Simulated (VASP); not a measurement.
# FeO: DFT+U ground state, by Hubbard U and LDAUTYPE

FeO, P4_2/mmc (no. 131), 4 atoms in the cell.

| Hubbard U (eV) | LDAUTYPE | Hund's J (eV) | Form of DFT+U | Gap (eV) | Largest site moment (muB) | Time (s) |
|---|---|---|---|---|---|---|
| Fe shell d, U 5.9 | 1 | 0.9 | Liechtenstein, U + J and J | 1.80 | 3.69 | 22 |
| Fe shell d, U 5 | 1 | – | Liechtenstein, J = 0 | 1.55 | 3.71 | 19 |
| Fe shell d, U 5.9 | 2 | 0.9 | Dudarev, U + J and J | 1.55 | 3.71 | 20 |
| Fe shell d, U 5 | 2 | – | Dudarev, U alone | 1.55 | 3.71 | 31 |
| Fe shell d, U 5, O shell p, U 4 | 2 | – | Dudarev, U on the anion p shell too | 1.61 | 3.72 | 17 |
| Fe shell d, U 5 | 2 | – | Dudarev, U alone, symmetry off and atoms nudged | 1.52 | 3.71 | 58 |
| Fe shell d, U 5.9 | 4 | 0.9 | type 4, U + J and J | 1.54 | 3.77 | 16 |
| – | – | – | none | 0.00 | 3.22 | 20 |

Limits: The cell is the same for all forms and was relaxed for none; total energies under different U or different forms can't be compared; one set of starting moments was run, so another spin state or magnetic order may lie lower.

## Input of the first row

INCAR:
```
  PREC = Accurate
  ENCUT = 520
  EDIFF = 1E-6
  NELM = 200
  ALGO = Normal
  ISMEAR = 0
  SIGMA = 0.05
  LREAL = F
  LASPH = T
  LMAXMIX = 4
  LORBIT = 11
  LWAVE = F
  LCHARG = F
  GGA = CA
  VOSKOWN = 1
  ISPIN = 2
  MAGMOM = 4 -4 0 0
  ISIF = 2
  AMIX = 0.2
  BMIX = 1E-4
  AMIX_MAG = 0.8
  BMIX_MAG = 1E-4
  LDAU = T
  LDAUTYPE = 1
  LDAUL = 2 -1
  LDAUU = 5.9 0
  LDAUJ = 0.9 0
  LDAUPRINT = 1
```

KPOINTS:
```
k-points
0
Gamma
  7 7 4
```

POSCAR:
```
FeO
1.0
    3.0458920022      0.0000000000      0.0000000000
    0.0000000000      3.0458920022      0.0000000000
    0.0000000000      0.0000000000      5.4642115070
Fe O
2 2
Direct
    0.5000000000      0.0000000000      0.5000000000
    0.0000000000      0.5000000000      0.0000000000
    0.5000000000      0.5000000000      0.2500000000
    0.5000000000      0.5000000000      0.7500000000
```

Commands:
```
cat potpaw_LDA.64/Fe/POTCAR potpaw_LDA.64/O/POTCAR > POTCAR
mpirun -np 4 vasp_std > vasp.out
```

VASP 6.6.1 took 22 s on 4 cores (Intel Xeon Platinum 8559C (Emerald Rapids)), a shared host.
